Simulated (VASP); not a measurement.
# TiRe (Pm-3m) in VASP: single point with PBEsol

Aim: the single point of TiRe with PBEsol.

Program: VASP 6.6.1. These are calculated values, not measurements. Logs are shortened: lines on timing, memory, paths and dates and some standing lists are left out, and cuts for length are marked.

### Step 1. The cell of the first run

It takes space group Pm-3m (No. 221, cubic). The conventional cell has a = 3.081 Å, b = 3.081 Å, c = 3.081 Å, α = 90.00°, β = 90.00°, γ = 90.00°. Ti (site symmetry m-3m) has 8 Re at 2.67 Å and 6 Ti at 3.08 Å within 3.5 Å. Re (site symmetry m-3m) has 8 Ti at 2.67 Å and 6 Re at 3.08 Å within 3.5 Å.

### Step 2. Single point, PBEsol

Contents of INCAR:

```
PREC = Accurate
ENCUT = 600
EDIFF = 1E-6
ISMEAR = 0
SIGMA = 0.1
LREAL = False
LASPH = True
NELM = 120
ALGO = Normal
ISIF = 2
LWAVE = False
LCHARG = False
GGA = PS
NBANDS = 16
GGA_COMPAT = False
```

Contents of KPOINTS:

```
Automatic mesh
0
Gamma
  6 6 6
```

Contents of POSCAR:

```
TiRe
1.0
    3.0813157502      0.0000000000      0.0000000000
    0.0000000000      3.0813157502      0.0000000000
    0.0000000000      0.0000000000      3.0813157502
Ti Re
1 1
Direct
    0.5000000000      0.5000000000      0.5000000000
    0.0000000000      0.0000000000      0.0000000000
```

Potentials or basis: VASP PAW PBE potentials, release 64 (Ti_sv, Re).

Command:

```bash
$ cat potpaw_PBE.64/Ti_sv/POTCAR potpaw_PBE.64/Re/POTCAR > POTCAR
$ mpirun -np 1 vasp_std > vasp.out
```

OUTCAR:

```text
PREC = Accurate
   ENCUT = 600
   EDIFF = 1E-6
   ISMEAR = 0
   LREAL = False
   LASPH = True
   NELM = 120
   ISIF = 2
   GGA = PS

 ion  position               nearest neighbor table
   1  0.500  0.500  0.500-   2 2.67   2 2.67   2 2.67   2 2.67   2 2.67   2 2.67   2 2.67   2 2.67

   2  0.000  0.000  0.000-   1 2.67   1 2.67   1 2.67   1 2.67   1 2.67   1 2.67   1 2.67   1 2.67

  LATTYP: Found a simple cubic cell.
 ALAT       =     3.0813157502

  Lattice vectors:

 A1 = (   3.0813157502,   0.0000000000,   0.0000000000)
 A2 = (   0.0000000000,   3.0813157502,   0.0000000000)
 A3 = (   0.0000000000,   0.0000000000,   3.0813157502)

Analysis of symmetry for initial positions (statically):
=====================================================================
 Subroutine PRICEL returns:
 Original cell was already a primitive cell.

 Routine SETGRP: Setting up the symmetry group for a
 simple cubic supercell.

 Subroutine GETGRP returns: Found 48 space group operations
 (whereof 48 operations were pure point group operations)
 out of a pool of 48 trial point group operations.

The static configuration has the point symmetry O_h .

Analysis of symmetry for dynamics (positions and initial velocities):
=====================================================================
 Subroutine PRICEL returns:
 Original cell was already a primitive cell.

 Routine SETGRP: Setting up the symmetry group for a
 simple cubic supercell.

 Subroutine GETGRP returns: Found 48 space group operations
 (whereof 48 operations were pure point group operations)
 out of a pool of 48 trial point group operations.

The dynamic configuration has the point symmetry O_h .

 Subroutine INISYM returns: Found 48 space group operations
 (whereof 48 operations are pure point group operations),
 and found     1 'primitive' translations

----------------------------------------------------------------------------------------

                                     Primitive cell

  volume of cell :      29.2556

  direct lattice vectors                    reciprocal lattice vectors
     3.081315750  0.000000000  0.000000000     0.324536685  0.000000000  0.000000000
     0.000000000  3.081315750  0.000000000     0.000000000  0.324536685  0.000000000
     0.000000000  0.000000000  3.081315750     0.000000000  0.000000000  0.324536685

  length of vectors
     3.081315750  3.081315750  3.081315750     0.324536685  0.324536685  0.324536685

  position of ions in fractional coordinates (direct lattice)
     0.500000000  0.500000000  0.500000000
     0.000000000  0.000000000  0.000000000

  ion indices of the primitive-cell ions
   primitive index   ion index
                 1           1
                 2           2

----------------------------------------------------------------------------------------

 KPOINTS: Automatic mesh

Automatic generation of k-mesh.
 Grid dimensions read from file:
 generate k-points for:    6    6    6

 Generating k-lattice:

  Cartesian coordinates                     Fractional coordinates (reciprocal lattice)
     0.054089448  0.000000000  0.000000000     0.166666667  0.000000000  0.000000000
     0.000000000  0.054089448  0.000000000     0.000000000  0.166666667  0.000000000
     0.000000000  0.000000000  0.054089448     0.000000000  0.000000000  0.166666667

  Length of vectors
     0.054089448  0.054089448  0.054089448

  Shift w.r.t. Gamma in fractional coordinates (k-lattice)
     0.000000000  0.000000000  0.000000000

 Subroutine IBZKPT returns following result:
 ===========================================

 Found     20 irreducible k-points:

 Following reciprocal coordinates:
            Coordinates               Weight
  0.000000  0.000000  0.000000      1.000000
  0.166667  0.000000  0.000000      6.000000
  0.333333  0.000000  0.000000      6.000000
  0.500000  0.000000  0.000000      3.000000
  0.166667  0.166667  0.000000     12.000000
  0.333333  0.166667  0.000000     24.000000
[... 12 lines left out ...]
  0.500000  0.500000  0.333333      6.000000
  0.500000  0.500000  0.500000      1.000000
   k-points           NKPTS =     20   k-points in BZ     NKDIM =     20   number of bands    NBANDS=     16
   number of dos      NEDOS =    301   number of ions     NIONS =      2
   total plane-waves  NPLWV =  21952
   dimension x,y,z NGX =    28 NGY =   28 NGZ =   28
   dimension x,y,z NGXF=    56 NGYF=   56 NGZF=   56
   ions per type =               1   1
   NGX,Y,Z   is equivalent  to a cutoff of  15.11, 15.11, 15.11 a.u.
   NGXF,Y,Z  is equivalent  to a cutoff of  30.21, 30.21, 30.21 a.u.
 SYSTEM =  unknown system
   PREC   = accura    normal or accurate (medium, high low for compatibility)
   ISTART =      0    job   : 0-new  1-cont  2-samecut
   ICHARG =      2    charge: 1-file 2-atom 10-const
   ISPIN  =      1    spin polarized calculation?
   LNONCOLLINEAR =      F non collinear calculations
   LSORBIT =      F    spin-orbit coupling
   LASPH  =      T    aspherical Exc in radial PAW
   ENCUT  =  600.0 eV  44.10 Ry    6.64 a.u.   6.15  6.15  6.15*2*pi/ulx,y,z
   NELM   =    120;   NELMIN=  2; NELMDL= -5     # of ELM steps
   EDIFF  = 0.1E-05   stopping-criterion for ELM
   LREAL  =      F    real-space projection
   EDIFFG = 0.1E-04   stopping-criterion for IOM
   NSW    =      0    number of steps for IOM
   IBRION =     -1    ionic relax: 0-MD 1-quasi-New 2-CG
   NFREE  =      0    steps in history (QN), initial steepest desc. (CG)
   ISIF   =      2    stress and relaxation
   ISYM   =      2    0-nonsym 1-usesym 2-fastsym
   POTIM  = 0.5000    time-step for ionic-motion
   TEBEG  =    0.0;   TEEND  =   0.0 temperature during run
   PSTRESS=    0.0 pullay stress
   NELECT =      19.0000    total number of electrons
   NUPDOWN=      -1.0000    fix difference up-down
   EMIN   =  10.00;   EMAX   =-10.00  energy-range for DOS
   EFERMI =   0.00;   METHOD = LEGACY
   ISMEAR =     0;   SIGMA  =   0.10  broadening in eV -4-tet -1-fermi 0-gaus
   EFERMI_NEDOS =   21; number of points for ismear=-14 and -15
   IALGO  =     38    algorithm
   IMIX   =      4    mixing-type and parameters
     AMIX     =   0.40;   BMIX     =  1.00
     AMIX_MAG =   1.60;   BMIX_MAG =  1.00
  volume/ion in A,a.u.               =      14.63        98.71
  Fermi-wavevector in a.u.,A,eV,Ry     =   1.417718  2.679098 27.346677  2.009924
  Thomas-Fermi vector in A             =   2.538919
   LORBIT       =      0    0 simple, 1 ext, 2 COOP (PROOUT), +10 PAW based schemes
   GGA     = PS    functional components
   LHFCALC =     F    Hartree Fock is set to
   AEXX    =    0.0000 exact exchange contribution
   IVDW    =     0    specifies the selected vdW correction
   LEPSILON=     F    determine dielectric tensor
   LRPA    =     F    only Hartree local field effects (RPA)
 non-spin polarized calculation
 Gauss-broadening in eV      SIGMA  =   0.10
  energy-cutoff  :      600.00
  volume of cell :       29.26
 maximum number of plane-waves:      1000
 NGX is ok and might be reduce to    28
   NGX = 13   NGY = 13   NGZ = 13

 number of electron      18.9999997 magnetization

 Free energy of the ion-electron system (eV)
  ---------------------------------------------------
  ext. energy  EPLUGINS =         0.00000000
  ---------------------------------------------------
  free energy    TOTEN  =       -22.56498753 eV

  energy without entropy =      -22.56216236  energy(sigma->0) =      -22.56357495

 E-fermi :   8.4725     XC(G=0): -13.1927

 val. band max:        8.3822986345   @ k =   0.0000   0.0000   0.0000
 cond. band min:       8.5224889913   @ k =   0.1667   0.1667   0.1667
 fundamental gap:      0.1401903568
 Fermi energy:         8.4725064400

 k-point     1 :       0.0000    0.0000    0.0000
  band No.  band energies     occupation
      1     -47.3712      2.00000
      2     -23.6403      2.00000
      3     -23.6403      2.00000
      4     -23.6403      2.00000
      5       0.6215      2.00000
      6       4.0346      2.00000
[... 8 lines left out ...]
     15      13.3910      0.00000
     16      18.2155      0.00000

 k-point     2 :       0.1667    0.0000    0.0000
  band No.  band energies     occupation
      1     -47.3642      2.00000
      2     -23.7060      2.00000
      3     -23.6395      2.00000
      4     -23.6395      2.00000
      5       1.2275      2.00000
      6       4.3433      2.00000
[... 8 lines left out ...]
     15      12.9899      0.00000
     16      16.4883      0.00000

 k-point     3 :       0.3333    0.0000    0.0000
  band No.  band energies     occupation
      1     -47.3501      2.00000
      2     -23.8354      2.00000
      3     -23.6380      2.00000
      4     -23.6380      2.00000
      5       2.7226      2.00000
      6       5.1842      2.00000
[... 8 lines left out ...]
     15      12.1062      0.00000
     16      13.8732      0.00000

 k-point     4 :       0.5000    0.0000    0.0000
  band No.  band energies     occupation
      1     -47.3430      2.00000
      2     -23.8992      2.00000
      3     -23.6373      2.00000
      4     -23.6373      2.00000
      5       3.7893      2.00000
      6       5.7789      2.00000
[... 8 lines left out ...]
     15      12.1552      0.00000
     16      12.9235      0.00000

 k-point     5 :       0.1667    0.1667    0.0000
  band No.  band energies     occupation
      1     -47.3579      2.00000
      2     -23.7122      2.00000
      3     -23.6904      2.00000
      4     -23.6372      2.00000
      5       1.7799      2.00000
      6       4.6489      2.00000
[... 8 lines left out ...]
     15      13.5414      0.00000
     16      17.4264      0.00000

 k-point     6 :       0.3333    0.1667    0.0000
  band No.  band energies     occupation
      1     -47.3453      2.00000
      2     -23.8240      2.00000
      3     -23.6911      2.00000
      4     -23.6327      2.00000
      5       3.0836      2.00000
      6       5.1998      2.00000
[... 8 lines left out ...]
     15      13.0951      0.00000
     16      14.7504      0.00000

 k-point     7 :       0.5000    0.1667    0.0000
  band No.  band energies     occupation
      1     -47.3389      2.00000
      2     -23.8832      2.00000
      3     -23.6874      2.00000
      4     -23.6304      2.00000
      5       3.9932      2.00000
      6       5.2992      2.00000
[... 8 lines left out ...]
     15      12.3402      0.00000
     16      12.9559      0.00000

 k-point     8 :       0.3333    0.3333    0.0000
  band No.  band energies     occupation
      1     -47.3356      2.00000
      2     -23.8094      2.00000
      3     -23.7881      2.00000
      4     -23.6220      2.00000
      5       3.6272      2.00000
      6       4.7514      2.00000
[... 8 lines left out ...]
     15      13.8526      0.00000
     16      14.7961      0.00000

 k-point     9 :       0.5000    0.3333    0.0000
  band No.  band energies     occupation
      1     -47.3308      2.00000
      2     -23.8514      2.00000
      3     -23.7866      2.00000
      4     -23.6166      2.00000
      5       3.8906      2.00000
      6       4.3471      2.00000
[... 8 lines left out ...]
     15      13.4078      0.00000
     16      13.4488      0.00000
[... 96 lines left out ...]
 k-point    15 :       0.5000    0.3333    0.1667
  band No.  band energies     occupation
      1     -47.3257      2.00000
      2     -23.8494      2.00000
      3     -23.7872      2.00000
      4     -23.6736      2.00000
      5       4.6295      2.00000
      6       4.7005      2.00000
[... 8 lines left out ...]
     15      14.8198      0.00000
     16      14.8620      0.00000

 k-point    16 :       0.5000    0.5000    0.1667
  band No.  band energies     occupation
      1     -47.3213      2.00000
      2     -23.8382      2.00000
      3     -23.8382      2.00000
      4     -23.6695      2.00000
      5       4.3733      2.00000
      6       4.5005      2.00000
[... 8 lines left out ...]
     15      15.2992      0.00000
     16      15.2992      0.00000

 k-point    17 :       0.3333    0.3333    0.3333
  band No.  band energies     occupation
      1     -47.3205      2.00000
      2     -23.7925      2.00000
      3     -23.7925      2.00000
      4     -23.7854      2.00000
      5       5.3968      2.00000
      6       6.0514      2.00000
[... 8 lines left out ...]
     15      14.9887      0.00000
     16      18.6999      0.00000

 k-point    18 :       0.5000    0.3333    0.3333
  band No.  band energies     occupation
      1     -47.3154      2.00000
      2     -23.8453      2.00000
      3     -23.7941      2.00000
      4     -23.7807      2.00000
      5       5.2563      2.00000
      6       5.8948      2.00000
[... 8 lines left out ...]
     15      16.3311      0.00000
     16      16.7227      0.00000

 k-point    19 :       0.5000    0.5000    0.3333
  band No.  band energies     occupation
      1     -47.3102      2.00000
      2     -23.8433      2.00000
      3     -23.8433      2.00000
      4     -23.7877      2.00000
      5       5.3007      2.00000
      6       5.9319      2.00000
[... 8 lines left out ...]
     15      16.9394      0.00000
     16      17.6062      0.00000

 k-point    20 :       0.5000    0.5000    0.5000
  band No.  band energies     occupation
      1     -47.3047      2.00000
      2     -23.8460      2.00000
      3     -23.8460      2.00000
      4     -23.8460      2.00000
      5       5.8231      2.00000
      6       5.8231      2.00000
[... 8 lines left out ...]
     15      16.5807      0.00000
     16      19.1549      0.00000

------------------------ aborting loop because EDIFF is reached ----------------------------------------

  FORCE on cell =-STRESS in cart. coord.  units (eV):
  Direction    XX          YY          ZZ          XY          YZ          ZX
  --------------------------------------------------------------------------------------
  -------------------------------------------------------------------------------------
  Total        0.0007545      0.0007545      0.0007545     -0.0000000     -0.0000000     -0.0000000
  in kB        0.0413218      0.0413218      0.0413218     -0.0000000     -0.0000000     -0.0000000
  external PRESSURE =       0.0413218 kB  Pullay stress =       0.0000000 kB

 VOLUME and BASIS-vectors are now :
 -----------------------------------------------------------------------------
  energy-cutoff  :      600.00
  volume of cell :       29.26
      direct lattice vectors                 reciprocal lattice vectors
     3.081315750  0.000000000  0.000000000     0.324536685  0.000000000  0.000000000
     0.000000000  3.081315750  0.000000000     0.000000000  0.324536685  0.000000000
     0.000000000  0.000000000  3.081315750     0.000000000  0.000000000  0.324536685

 POSITION                                       TOTAL-FORCE (eV/Angst)
 -----------------------------------------------------------------------------------
      1.54066      1.54066      1.54066         0.000000      0.000000      0.000000
      0.00000      0.00000      0.00000         0.000000      0.000000      0.000000
 -----------------------------------------------------------------------------------
    total drift:                                0.000000      0.000000      0.000000

  FREE ENERGIE OF THE ION-ELECTRON SYSTEM (eV)
  ---------------------------------------------------
  free  energy   TOTEN  =       -22.5649875334 eV

  energy  without entropy=      -22.5621623623  energy(sigma->0) =      -22.56357495
```

Run time: 7.6 s. Hardware: 1 thread of Intel Xeon 6975P-C (Granite Rapids), shared host; peak memory 0.16 GiB.

What came out:

```
Free energy            : -22.5650 eV
Pressure               : 0.0 GPa
Band gap on the k mesh : zero (an odd number of electrons rules out a gap without spin polarisation)
```

Levels at points of the mesh, in eV from the Fermi level:
| k point | band 8 | band 9 | band 10 | band 11 | band 12 | band 13 |
| --- | --- | --- | --- | --- | --- | --- |
| (0.00, 0.00, 0.00) | -0.09 | -0.09 | -0.09 | 2.94 | 2.94 | 4.92 |
| (0.50, 0.00, 0.00) | -0.30 | -0.30 | -0.23 | 1.43 | 1.43 | 1.52 |
| (0.50, 0.50, 0.00) | -2.13 | 1.68 | 1.68 | 2.52 | 3.05 | 3.14 |
| (0.50, 0.50, 0.50) | -0.75 | -0.75 | -0.75 | 3.19 | 3.19 | 3.83 |

Caveat: the PAW data sets were made with another functional, which shifts forces and pressure a little; spin-orbit coupling is left out, which moves the levels of the heavy elements.
